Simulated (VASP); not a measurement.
# ScZn (Pm-3m) in VASP: further runs

Aim: see how the results for ScZn move with the level of theory and the settings. Levels: LDA, BLYP+D3(BJ), PBEsol. Tasks: single point, relaxation of cell and atoms.

All numbers are computed with VASP 6.6.1; they aren't measurements. Logs are shortened: lines on timing, memory, paths and dates and some standing lists are left out, and cuts for length are marked.

## 1. The cell of the first run

It takes space group Pm-3m (No. 221, cubic). Conventional cell: a = 3.257 Å, b = 3.257 Å, c = 3.257 Å, α = 90.00°, β = 90.00°, γ = 90.00°. Sc (site symmetry m-3m) has 8 Zn at 2.82 Å and 6 Sc at 3.26 Å within 3.7 Å. Within 3.7 Å of Zn (site symmetry m-3m) lie 8 Sc at 2.82 Å and 6 Zn at 3.26 Å.

## 2. Single point, LDA

INCAR

```
SYSTEM = ScZn
ALGO     = Normal         ! electronic algorithm
EDIFF    = 1E-6           ! SCF threshold, eV
ENCUT    = 520            ! plane-wave cutoff, eV
GGA      = CA             ! functional
ISIF     = 2              ! what is computed and relaxed
ISMEAR   = -1             ! smearing method
LASPH    = .True.         ! aspherical terms in the spheres
LCHARG   = .True.         ! write CHGCAR
LELF     = .True.         ! ELF
LREAL    = .False.        ! projectors in reciprocal space
LVHAR    = .True.       
LWAVE    = .False.        ! write WAVECAR
NBANDS   = 18             ! bands
NELM     = 100            ! most SCF steps
PREC     = Accurate       ! precision mode
SIGMA    = 0.05           ! smearing width, eV
```

KPOINTS

```
k-points
0
Gamma
  8 8 8
  0 0 0
```

POSCAR

```
ScZn
1.0
    3.2570713257      0.0000000000      0.0000000000
    0.0000000000      3.2570713257      0.0000000000
    0.0000000000      0.0000000000      3.2570713257
Sc Zn
1 1
Direct
    0.0000000000      0.0000000000      0.0000000000
    0.5000000000      0.5000000000      0.5000000000
```

Potentials or basis: VASP PAW LDA potentials, release 64 (Sc_sv, Zn).

Command:

```console
$ cat potpaw_LDA.64/Sc_sv/POTCAR potpaw_LDA.64/Zn/POTCAR > POTCAR
$ mpirun -np 1 vasp_std > vasp.out
```

OUTCAR:

```text
SYSTEM = ScZn
   EDIFF = 1E-6
   ENCUT = 520
   GGA = CA
   ISIF = 2
   ISMEAR = -1
   LASPH = .True.
   LREAL = .False.
   NELM = 100
   PREC = Accurate

 ion  position               nearest neighbor table
   1  0.000  0.000  0.000-   2 2.82   2 2.82   2 2.82   2 2.82   2 2.82   2 2.82   2 2.82   2 2.82

   2  0.500  0.500  0.500-   1 2.82   1 2.82   1 2.82   1 2.82   1 2.82   1 2.82   1 2.82   1 2.82

  LATTYP: Found a simple cubic cell.
 ALAT       =     3.2570713257

  Lattice vectors:

 A1 = (   3.2570713257,   0.0000000000,   0.0000000000)
 A2 = (   0.0000000000,   3.2570713257,   0.0000000000)
 A3 = (   0.0000000000,   0.0000000000,   3.2570713257)

Analysis of symmetry for initial positions (statically):
=====================================================================
 Subroutine PRICEL returns:
 Original cell was already a primitive cell.

 Routine SETGRP: Setting up the symmetry group for a
 simple cubic supercell.

 Subroutine GETGRP returns: Found 48 space group operations
[... 9 lines left out ...]

 Routine SETGRP: Setting up the symmetry group for a
 simple cubic supercell.

 Subroutine GETGRP returns: Found 48 space group operations
[... 11 lines left out ...]
                                     Primitive cell

  volume of cell :      34.5527

  direct lattice vectors                    reciprocal lattice vectors
     3.257071326  0.000000000  0.000000000     0.307024287  0.000000000  0.000000000
     0.000000000  3.257071326  0.000000000     0.000000000  0.307024287  0.000000000
     0.000000000  0.000000000  3.257071326     0.000000000  0.000000000  0.307024287

  length of vectors
     3.257071326  3.257071326  3.257071326     0.307024287  0.307024287  0.307024287

  position of ions in fractional coordinates (direct lattice)
     0.000000000  0.000000000  0.000000000
     0.500000000  0.500000000  0.500000000

  ion indices of the primitive-cell ions
   primitive index   ion index
                 1           1
                 2           2

----------------------------------------------------------------------------------------

 KPOINTS: k-points

Automatic generation of k-mesh.
 Grid dimensions read from file:
 generate k-points for:    8    8    8

 Generating k-lattice:

  Cartesian coordinates                     Fractional coordinates (reciprocal lattice)
     0.038378036  0.000000000  0.000000000     0.125000000  0.000000000  0.000000000
     0.000000000  0.038378036  0.000000000     0.000000000  0.125000000  0.000000000
     0.000000000  0.000000000  0.038378036     0.000000000  0.000000000  0.125000000

  Length of vectors
     0.038378036  0.038378036  0.038378036

  Shift w.r.t. Gamma in fractional coordinates (k-lattice)
     0.000000000  0.000000000  0.000000000

 Subroutine IBZKPT returns following result:
 ===========================================

 Found     35 irreducible k-points:

 Following reciprocal coordinates:
            Coordinates               Weight
  0.000000  0.000000  0.000000      1.000000
  0.125000  0.000000  0.000000      6.000000
  0.250000  0.000000  0.000000      6.000000
  0.375000  0.000000  0.000000      6.000000
  0.500000  0.000000  0.000000      3.000000
  0.125000  0.125000  0.000000     12.000000
[... 16 lines left out ...]
  0.375000  0.375000  0.125000     24.000000
  0.500000  0.375000  0.125000     24.000000
 [... further k-points ...]
   k-points           NKPTS =     35   k-points in BZ     NKDIM =     35   number of bands    NBANDS=     18
   number of dos      NEDOS =    301   number of ions     NIONS =      2
   total plane-waves  NPLWV =  13824
   dimension x,y,z NGX =    24 NGY =   24 NGZ =   24
   dimension x,y,z NGXF=    48 NGYF=   48 NGZF=   48
   ions per type =               1   1
   NGX,Y,Z   is equivalent  to a cutoff of  12.25, 12.25, 12.25 a.u.
   NGXF,Y,Z  is equivalent  to a cutoff of  24.50, 24.50, 24.50 a.u.
 SYSTEM =  ScZn
   PREC   = accura    normal or accurate (medium, high low for compatibility)
   ISTART =      0    job   : 0-new  1-cont  2-samecut
   ICHARG =      2    charge: 1-file 2-atom 10-const
   ISPIN  =      1    spin polarized calculation?
   LNONCOLLINEAR =      F non collinear calculations
   LSORBIT =      F    spin-orbit coupling
   LASPH  =      T    aspherical Exc in radial PAW
   ENCUT  =  520.0 eV  38.22 Ry    6.18 a.u.   6.06  6.06  6.06*2*pi/ulx,y,z
   NELM   =    100;   NELMIN=  2; NELMDL= -5     # of ELM steps
   EDIFF  = 0.1E-05   stopping-criterion for ELM
   LREAL  =      F    real-space projection
   EDIFFG = 0.1E-04   stopping-criterion for IOM
   NSW    =      0    number of steps for IOM
   IBRION =     -1    ionic relax: 0-MD 1-quasi-New 2-CG
   NFREE  =      0    steps in history (QN), initial steepest desc. (CG)
   ISIF   =      2    stress and relaxation
   ISYM   =      2    0-nonsym 1-usesym 2-fastsym
   POTIM  = 0.5000    time-step for ionic-motion
   TEBEG  =    0.0;   TEEND  =   0.0 temperature during run
   PSTRESS=    0.0 pullay stress
   NELECT =      23.0000    total number of electrons
   NUPDOWN=      -1.0000    fix difference up-down
   EMIN   =  10.00;   EMAX   =-10.00  energy-range for DOS
   EFERMI =   0.00;   METHOD = LEGACY
   ISMEAR =    -1;   SIGMA  =   0.05  broadening in eV -4-tet -1-fermi 0-gaus
   EFERMI_NEDOS =   21; number of points for ismear=-14 and -15
   IALGO  =     38    algorithm
   IMIX   =      4    mixing-type and parameters
     AMIX     =   0.40;   BMIX     =  1.00
     AMIX_MAG =   1.60;   BMIX_MAG =  1.00
  volume/ion in A,a.u.               =      17.28       116.59
  Fermi-wavevector in a.u.,A,eV,Ry     =   1.429410  2.701193 27.799603  2.043213
  Thomas-Fermi vector in A             =   2.549367
   LORBIT       =      0    0 simple, 1 ext, 2 COOP (PROOUT), +10 PAW based schemes
   GGA     = CA    functional components
   LHFCALC =     F    Hartree Fock is set to
   AEXX    =    0.0000 exact exchange contribution
   IVDW    =     0    specifies the selected vdW correction
   LEPSILON=     F    determine dielectric tensor
   LRPA    =     F    only Hartree local field effects (RPA)
 non-spin polarized calculation
  energy-cutoff  :      520.00
  volume of cell :       34.55
 maximum number of plane-waves:       952
   NGX = 13   NGY = 13   NGZ = 13

 number of electron      23.0000000 magnetization

 Free energy of the ion-electron system (eV)
  ---------------------------------------------------
  ext. energy  EPLUGINS =         0.00000000
  ---------------------------------------------------
  free energy    TOTEN  =        -9.40590490 eV

  energy without entropy =       -9.38876434  energy(sigma->0) =       -9.39733462

 E-fermi :   3.9686     XC(G=0): -11.5065

 val. band max:        3.9523002840   @ k =   0.1250   0.1250   0.0000
 cond. band min:       4.0017721138   @ k =   0.3750   0.2500   0.1250
 fundamental gap:      0.0494718298
 Fermi energy:         3.9686485837

 k-point     1 :       0.0000    0.0000    0.0000
  band No.  band energies     occupation
      1     -44.8697      2.00000
      2     -23.7491      2.00000
      3     -23.7491      2.00000
      4     -23.7491      2.00000
      5      -3.9690      2.00000
      6      -3.4549      2.00000
[... 10 lines left out ...]
     17       9.7508      0.00000
     18       9.7508      0.00000

 k-point     2 :       0.1250    0.0000    0.0000
  band No.  band energies     occupation
      1     -44.8663      2.00000
      2     -23.7865      2.00000
      3     -23.7460      2.00000
      4     -23.7460      2.00000
      5      -3.7239      2.00000
      6      -3.4390      2.00000
[... 10 lines left out ...]
     17      10.4403      0.00000
     18      10.4403      0.00000

 k-point     3 :       0.2500    0.0000    0.0000
  band No.  band energies     occupation
      1     -44.8579      2.00000
      2     -23.8760      2.00000
      3     -23.7386      2.00000
      4     -23.7386      2.00000
      5      -3.4004      2.00000
      6      -3.3781      2.00000
[... 10 lines left out ...]
     17      11.8761      0.00000
     18      11.8761      0.00000

 k-point     4 :       0.3750    0.0000    0.0000
  band No.  band energies     occupation
      1     -44.8496      2.00000
      2     -23.9640      2.00000
      3     -23.7311      2.00000
      4     -23.7311      2.00000
      5      -3.3615      2.00000
      6      -3.2825      2.00000
[... 10 lines left out ...]
     17      13.6069      0.00000
     18      13.6070      0.00000

 k-point     5 :       0.5000    0.0000    0.0000
  band No.  band energies     occupation
      1     -44.8461      2.00000
      2     -24.0000      2.00000
      3     -23.7280      2.00000
      4     -23.7280      2.00000
      5      -3.3453      2.00000
      6      -3.2476      2.00000
[... 10 lines left out ...]
     17      14.1700      0.00000
     18      15.0616      0.00000

 k-point     6 :       0.1250    0.1250    0.0000
  band No.  band energies     occupation
      1     -44.8628      2.00000
      2     -23.7856      2.00000
      3     -23.7804      2.00000
      4     -23.7429      2.00000
      5      -3.5102      2.00000
      6      -3.3951      2.00000
[... 307 lines left out ...]
 k-point    21 :       0.3750    0.2500    0.1250
  band No.  band energies     occupation
      1     -44.8351      2.00000
      2     -23.9408      2.00000
      3     -23.8458      2.00000
      4     -23.7541      2.00000
      5      -3.3225      2.00000
      6      -3.2862      2.00000
[... 10 lines left out ...]
     17      10.2829      0.00000
     18      12.4596      0.00000

 k-point    22 :       0.5000    0.2500    0.1250
  band No.  band energies     occupation
      1     -44.8317      2.00000
      2     -23.9752      2.00000
      3     -23.8415      2.00000
      4     -23.7506      2.00000
      5      -3.3440      2.00000
      6      -3.2797      2.00000
[... 10 lines left out ...]
     17      10.7244      0.00000
     18      12.7383      0.00000

 k-point    23 :       0.3750    0.3750    0.1250
  band No.  band energies     occupation
      1     -44.8271      2.00000
      2     -23.9303      2.00000
      3     -23.9257      2.00000
      4     -23.7456      2.00000
      5      -3.3953      2.00000
      6      -3.2873      2.00000
[... 10 lines left out ...]
     17       9.6130      0.00000
     18      11.8884      0.00000

 k-point    24 :       0.5000    0.3750    0.1250
  band No.  band energies     occupation
      1     -44.8238      2.00000
      2     -23.9617      2.00000
      3     -23.9228      2.00000
      4     -23.7421      2.00000
      5      -3.4241      2.00000
      6      -3.2899      2.00000
[... 10 lines left out ...]
     17       9.5971      0.00000
     18      11.2197      0.00000

 [... further k-points ...]
[... 5 lines left out ...]
  --------------------------------------------------------------------------------------
  -------------------------------------------------------------------------------------
  Total        0.0687672      0.0687672      0.0687672     -0.0000000     -0.0000000     -0.0000000
  in kB        3.1886750      3.1886750      3.1886750     -0.0000000     -0.0000000     -0.0000000
  external PRESSURE =       3.1886750 kB  Pullay stress =       0.0000000 kB

 VOLUME and BASIS-vectors are now :
 -----------------------------------------------------------------------------
  energy-cutoff  :      520.00
  volume of cell :       34.55
      direct lattice vectors                 reciprocal lattice vectors
     3.257071326  0.000000000  0.000000000     0.307024287  0.000000000  0.000000000
     0.000000000  3.257071326  0.000000000     0.000000000  0.307024287  0.000000000
     0.000000000  0.000000000  3.257071326     0.000000000  0.000000000  0.307024287

 POSITION                                       TOTAL-FORCE (eV/Angst)
 -----------------------------------------------------------------------------------
      0.00000      0.00000      0.00000         0.000000      0.000000      0.000000
      1.62854      1.62854      1.62854         0.000000      0.000000      0.000000
 -----------------------------------------------------------------------------------
    total drift:                                0.000000      0.000000     -0.000000

  FREE ENERGIE OF THE ION-ELECTRON SYSTEM (eV)
  ---------------------------------------------------
  free  energy   TOTEN  =        -9.4059049042 eV

  energy  without entropy=       -9.3887643434  energy(sigma->0) =       -9.39733462
```

It took 33 s on 1 thread of AMD EPYC 7R13, shared host; peak memory 0.11 GiB.

Results:

```
Free energy : -9.4059 eV
Pressure    : 0.3 GPa
```

## 3. Single point, BLYP+D3(BJ)

This run uses another cell than the first one, of 17.41 Å³/atom, 1.007 times its volume.

INCAR

```
SYSTEM = ScZn
PREC     = Accurate       ! precision mode
ENCUT    = 520            ! plane-wave cutoff, eV
EDIFF    = 1E-6           ! SCF threshold, eV
ISMEAR   = -1             ! smearing method
SIGMA    = 0.05           ! smearing width, eV
LREAL    = .FALSE.        ! projectors in reciprocal space
LASPH    = .TRUE.         ! aspherical terms in the spheres
NELM     = 100            ! most SCF steps
ALGO     = Normal         ! electronic algorithm
ISIF     = 2              ! what is computed and relaxed
LWAVE    = .FALSE.        ! write WAVECAR
LCHARG   = .FALSE.        ! write CHGCAR
GGA      = B5             ! functional
ALDAX    = 1.0          
AGGAX    = 1.0          
AGGAC    = 1.0          
ALDAC    = 0.0          
IVDW     = 12             ! dispersion correction
VDW_S6   = 1.0          
VDW_S8   = 2.6996       
VDW_A1   = 0.4298       
VDW_A2   = 4.2359       
NBANDS   = 18             ! bands
```

KPOINTS

```
regular mesh
0
G
  8 8 8
  0 0 0
```

POSCAR

```
ScZn
1.0
    3.2651778049      0.0000000000      0.0000000000
    0.0000000000      3.2651778049      0.0000000000
    0.0000000000      0.0000000000      3.2651778049
Sc Zn
1 1
Direct
    0.0000000000      0.0000000000      0.0000000000
    0.5000000000      0.5000000000      0.5000000000
```

Potentials or basis: VASP PAW PBE potentials, release 64 (Sc_sv, Zn).

Command:

```console
$ cat potpaw_PBE.64/Sc_sv/POTCAR potpaw_PBE.64/Zn/POTCAR > POTCAR
$ mpirun -np 1 vasp_std > vasp.out
```

Wall time 48 s (1 thread of AMD EPYC 7R13, shared host); peak memory 0.13 GiB.

It converged, with:

| Quantity | Value |
| --- | --- |
| Free energy | -8.4662 eV |
| Pressure | 0.3 GPa |
| Dispersion energy per atom | -1.038 eV |

Levels at points of the mesh, in eV from the Fermi level:
```tsv
k point	band 8	band 9	band 10	band 11	band 12	band 13	band 14	band 15	band 16	band 17
(0.00, 0.00, 0.00)	-7.16	-7.16	-7.16	0.05	0.05	2.98	2.98	2.98	5.75	5.75
(0.50, 0.00, 0.00)	-7.23	-7.12	-4.52	-3.65	0.32	1.16	1.16	3.00	4.06	10.23
(0.50, 0.50, 0.00)	-7.29	-6.97	-3.78	-0.47	-0.47	0.33	2.14	2.14	3.75	5.55
(0.50, 0.50, 0.50)	-6.96	-6.96	-1.88	-1.88	-1.88	0.81	3.81	3.81	5.68	5.68
```

Caveat: the PAW data sets were made with another functional, which shifts forces and pressure a little; pairwise dispersion overbinds metals, which lowers pressure and volume.

## 4. Single point, PBEsol

This run uses another cell than the first one, of 17.99 Å³/atom, 1.042 times its volume.

INCAR

```
PREC = Accurate
ENCUT = 520
EDIFF = 1E-6
ISMEAR = -1
SIGMA = 0.05
LREAL = False
LASPH = True
NELM = 60
ALGO = Normal
ISIF = 2
LWAVE = False
LCHARG = True
GGA = PS
LELF = True
LVHAR = True
NBANDS = 18
```

KPOINTS

```
regular mesh
0
Gamma
  8 8 8
```

POSCAR

```
ScZn
1.0
    3.3015379540      0.0000000000      0.0000000000
    0.0000000000      3.3015379540      0.0000000000
    0.0000000000      0.0000000000      3.3015379540
Sc Zn
1 1
Direct
    0.0000000000      0.0000000000      0.0000000000
    0.5000000000      0.5000000000      0.5000000000
```

Command:

```console
$ cat potpaw_PBE.64/Sc_sv/POTCAR potpaw_PBE.64/Zn/POTCAR > POTCAR
$ mpirun -np 1 vasp_std > vasp.out
```

Wall time 48 s (1 thread of AMD EPYC 7R13, shared host); peak memory 0.14 GiB.

Results (log left out):

- Free energy: -8.9676 eV
- Pressure: 0.2 GPa

Levels at points of the mesh, in eV from the Fermi level:
| k point | band 10 | band 11 | band 12 | band 13 | band 14 | band 15 |
| --- | --- | --- | --- | --- | --- | --- |
| (0.00, 0.00, 0.00) | -6.91 | 0.07 | 0.07 | 3.06 | 3.06 | 3.06 |
| (0.50, 0.00, 0.00) | -4.46 | -3.72 | 0.35 | 1.24 | 1.24 | 3.08 |
| (0.50, 0.50, 0.00) | -3.64 | -0.60 | -0.60 | 0.26 | 2.21 | 2.21 |
| (0.50, 0.50, 0.50) | -1.79 | -1.79 | -1.79 | 0.92 | 3.88 | 3.88 |

Caveat: the PAW data sets were made with another functional, which shifts forces and pressure a little.

## 5. Relaxation of cell and atoms, BLYP+D3(BJ)

This run uses another cell than the first one, of 18.80 Å³/atom, 1.088 times its volume.

INCAR

```
AGGAC = 1.0
AGGAX = 1.0
ALDAC = 0.0
ALDAX = 1.0
ALGO = Normal
EDIFF = 1E-7
EDIFFG = -0.02
ENCUT = 600
GGA = B5
IBRION = 2
ISIF = 3
ISMEAR = -1
IVDW = 12
LASPH = True
LCHARG = False
LREAL = False
LWAVE = False
NELM = 100
NSW = 50
PREC = Accurate
SIGMA = 0.05
VDW_A1 = 0.4298
VDW_A2 = 4.2359
VDW_S6 = 1.0
VDW_S8 = 2.6996
```

KPOINTS

```
k-points
0
Gamma
  8 8 8
```

POSCAR

```
ScZn
1.0
    3.3500000000      0.0000000000      0.0000000000
    0.0000000000      3.3500000000      0.0000000000
    0.0000000000      0.0000000000      3.3500000000
Sc Zn
1 1
Direct
    0.0000000000      0.0000000000      0.0000000000
    0.5000000000      0.5000000000      0.5000000000
```

Command:

```console
$ cat potpaw_PBE.64/Sc_sv/POTCAR potpaw_PBE.64/Zn/POTCAR > POTCAR
$ mpirun -np 1 vasp_std > vasp.out
```

It took 3.3 min on 1 thread of AMD EPYC 7R13, shared host; peak memory 0.16 GiB.

The run converged. Its results:

| Item | Value |
| --- | --- |
| Free energy | -8.4675 eV |
| Relaxed volume | 17.46 Å³/atom |
| Relaxed cell | a = 3.268 Å, b = 3.268 Å, c = 3.268 Å, α = 90.00°, β = 90.00°, γ = 90.00° |
| Space group after relaxing (to 0.05 Å) | Pm-3m (No. 221) |
| Energy gained by relaxing | 24.4 meV/atom |
| Ionic steps | 3 |
| Pressure after relaxing | 0.0 GPa |
| Dispersion energy per atom | -1.035 eV |

Step by step:
```csv
step,energy change (eV),largest force (eV/Å),pressure (GPa),volume (Å³)
1,0.0000,0.0000,-5.47,37.60
2,-0.0446,0.0000,1.82,34.21
3,-0.0487,0.0000,0.01,34.91
```

Final structure:
```
CELL_PARAMETERS angstrom
3.26832 0.00000 0.00000
0.00000 3.26832 0.00000
0.00000 0.00000 3.26832
ATOMIC_POSITIONS crystal
Sc 0.00000 0.00000 0.00000
Zn 0.50000 0.50000 0.50000
```

Levels at points of the mesh, in eV from the Fermi level:
```
           k point  band 8  band 9  band 10  band 11  band 12  band 13  band 14  band 15
(0.00, 0.00, 0.00)   -7.16   -7.16    -7.16     0.05     0.05     2.97     2.97     2.97
(0.50, 0.00, 0.00)   -7.23   -7.12    -4.52    -3.64     0.32     1.16     1.16     2.99
(0.50, 0.50, 0.00)   -7.29   -6.97    -3.78    -0.47    -0.47     0.33     2.14     2.14
(0.50, 0.50, 0.50)   -6.96   -6.96    -1.87    -1.87    -1.87     0.80     3.80     3.80
```

Caveat: the PAW data sets were made with another functional, which shifts forces and pressure a little; pairwise dispersion overbinds metals, which lowers pressure and volume.

## 6. The runs side by side

| task | level | potentials or basis | cell | cutoff (eV) | gap on the mesh (eV) | pressure (GPa) |
| --- | --- | --- | --- | --- | --- | --- |
| single point | LDA | VASP PAW LDA potentials, release 64 (Sc_sv, Zn) | a = 3.257 Å, 2 atoms | 520 | none | 0.3 |
| single point | BLYP+D3(BJ) | VASP PAW PBE potentials, release 64 (Sc_sv, Zn) | a = 3.265 Å, 2 atoms | 520 | none | 0.3 |
| single point | PBEsol | VASP PAW PBE potentials, release 64 (Sc_sv, Zn) | a = 3.302 Å, 2 atoms | 520 | none | 0.2 |
| relaxation of cell and atoms | BLYP+D3(BJ) | VASP PAW PBE potentials, release 64 (Sc_sv, Zn) | relaxed from a = 3.350 Å, 2 atoms | 600 | none | 0.0 |

Alike in all rows: no spin polarisation; k mesh 8 × 8 × 8; smearing fermi-dirac 0.05 eV.

Caveats: the PAW data sets were made with another functional, which shifts forces and pressure a little (some runs); pairwise dispersion overbinds metals, which lowers pressure and volume (some runs).

Absolute energies hang on the potentials; compare differences alone.
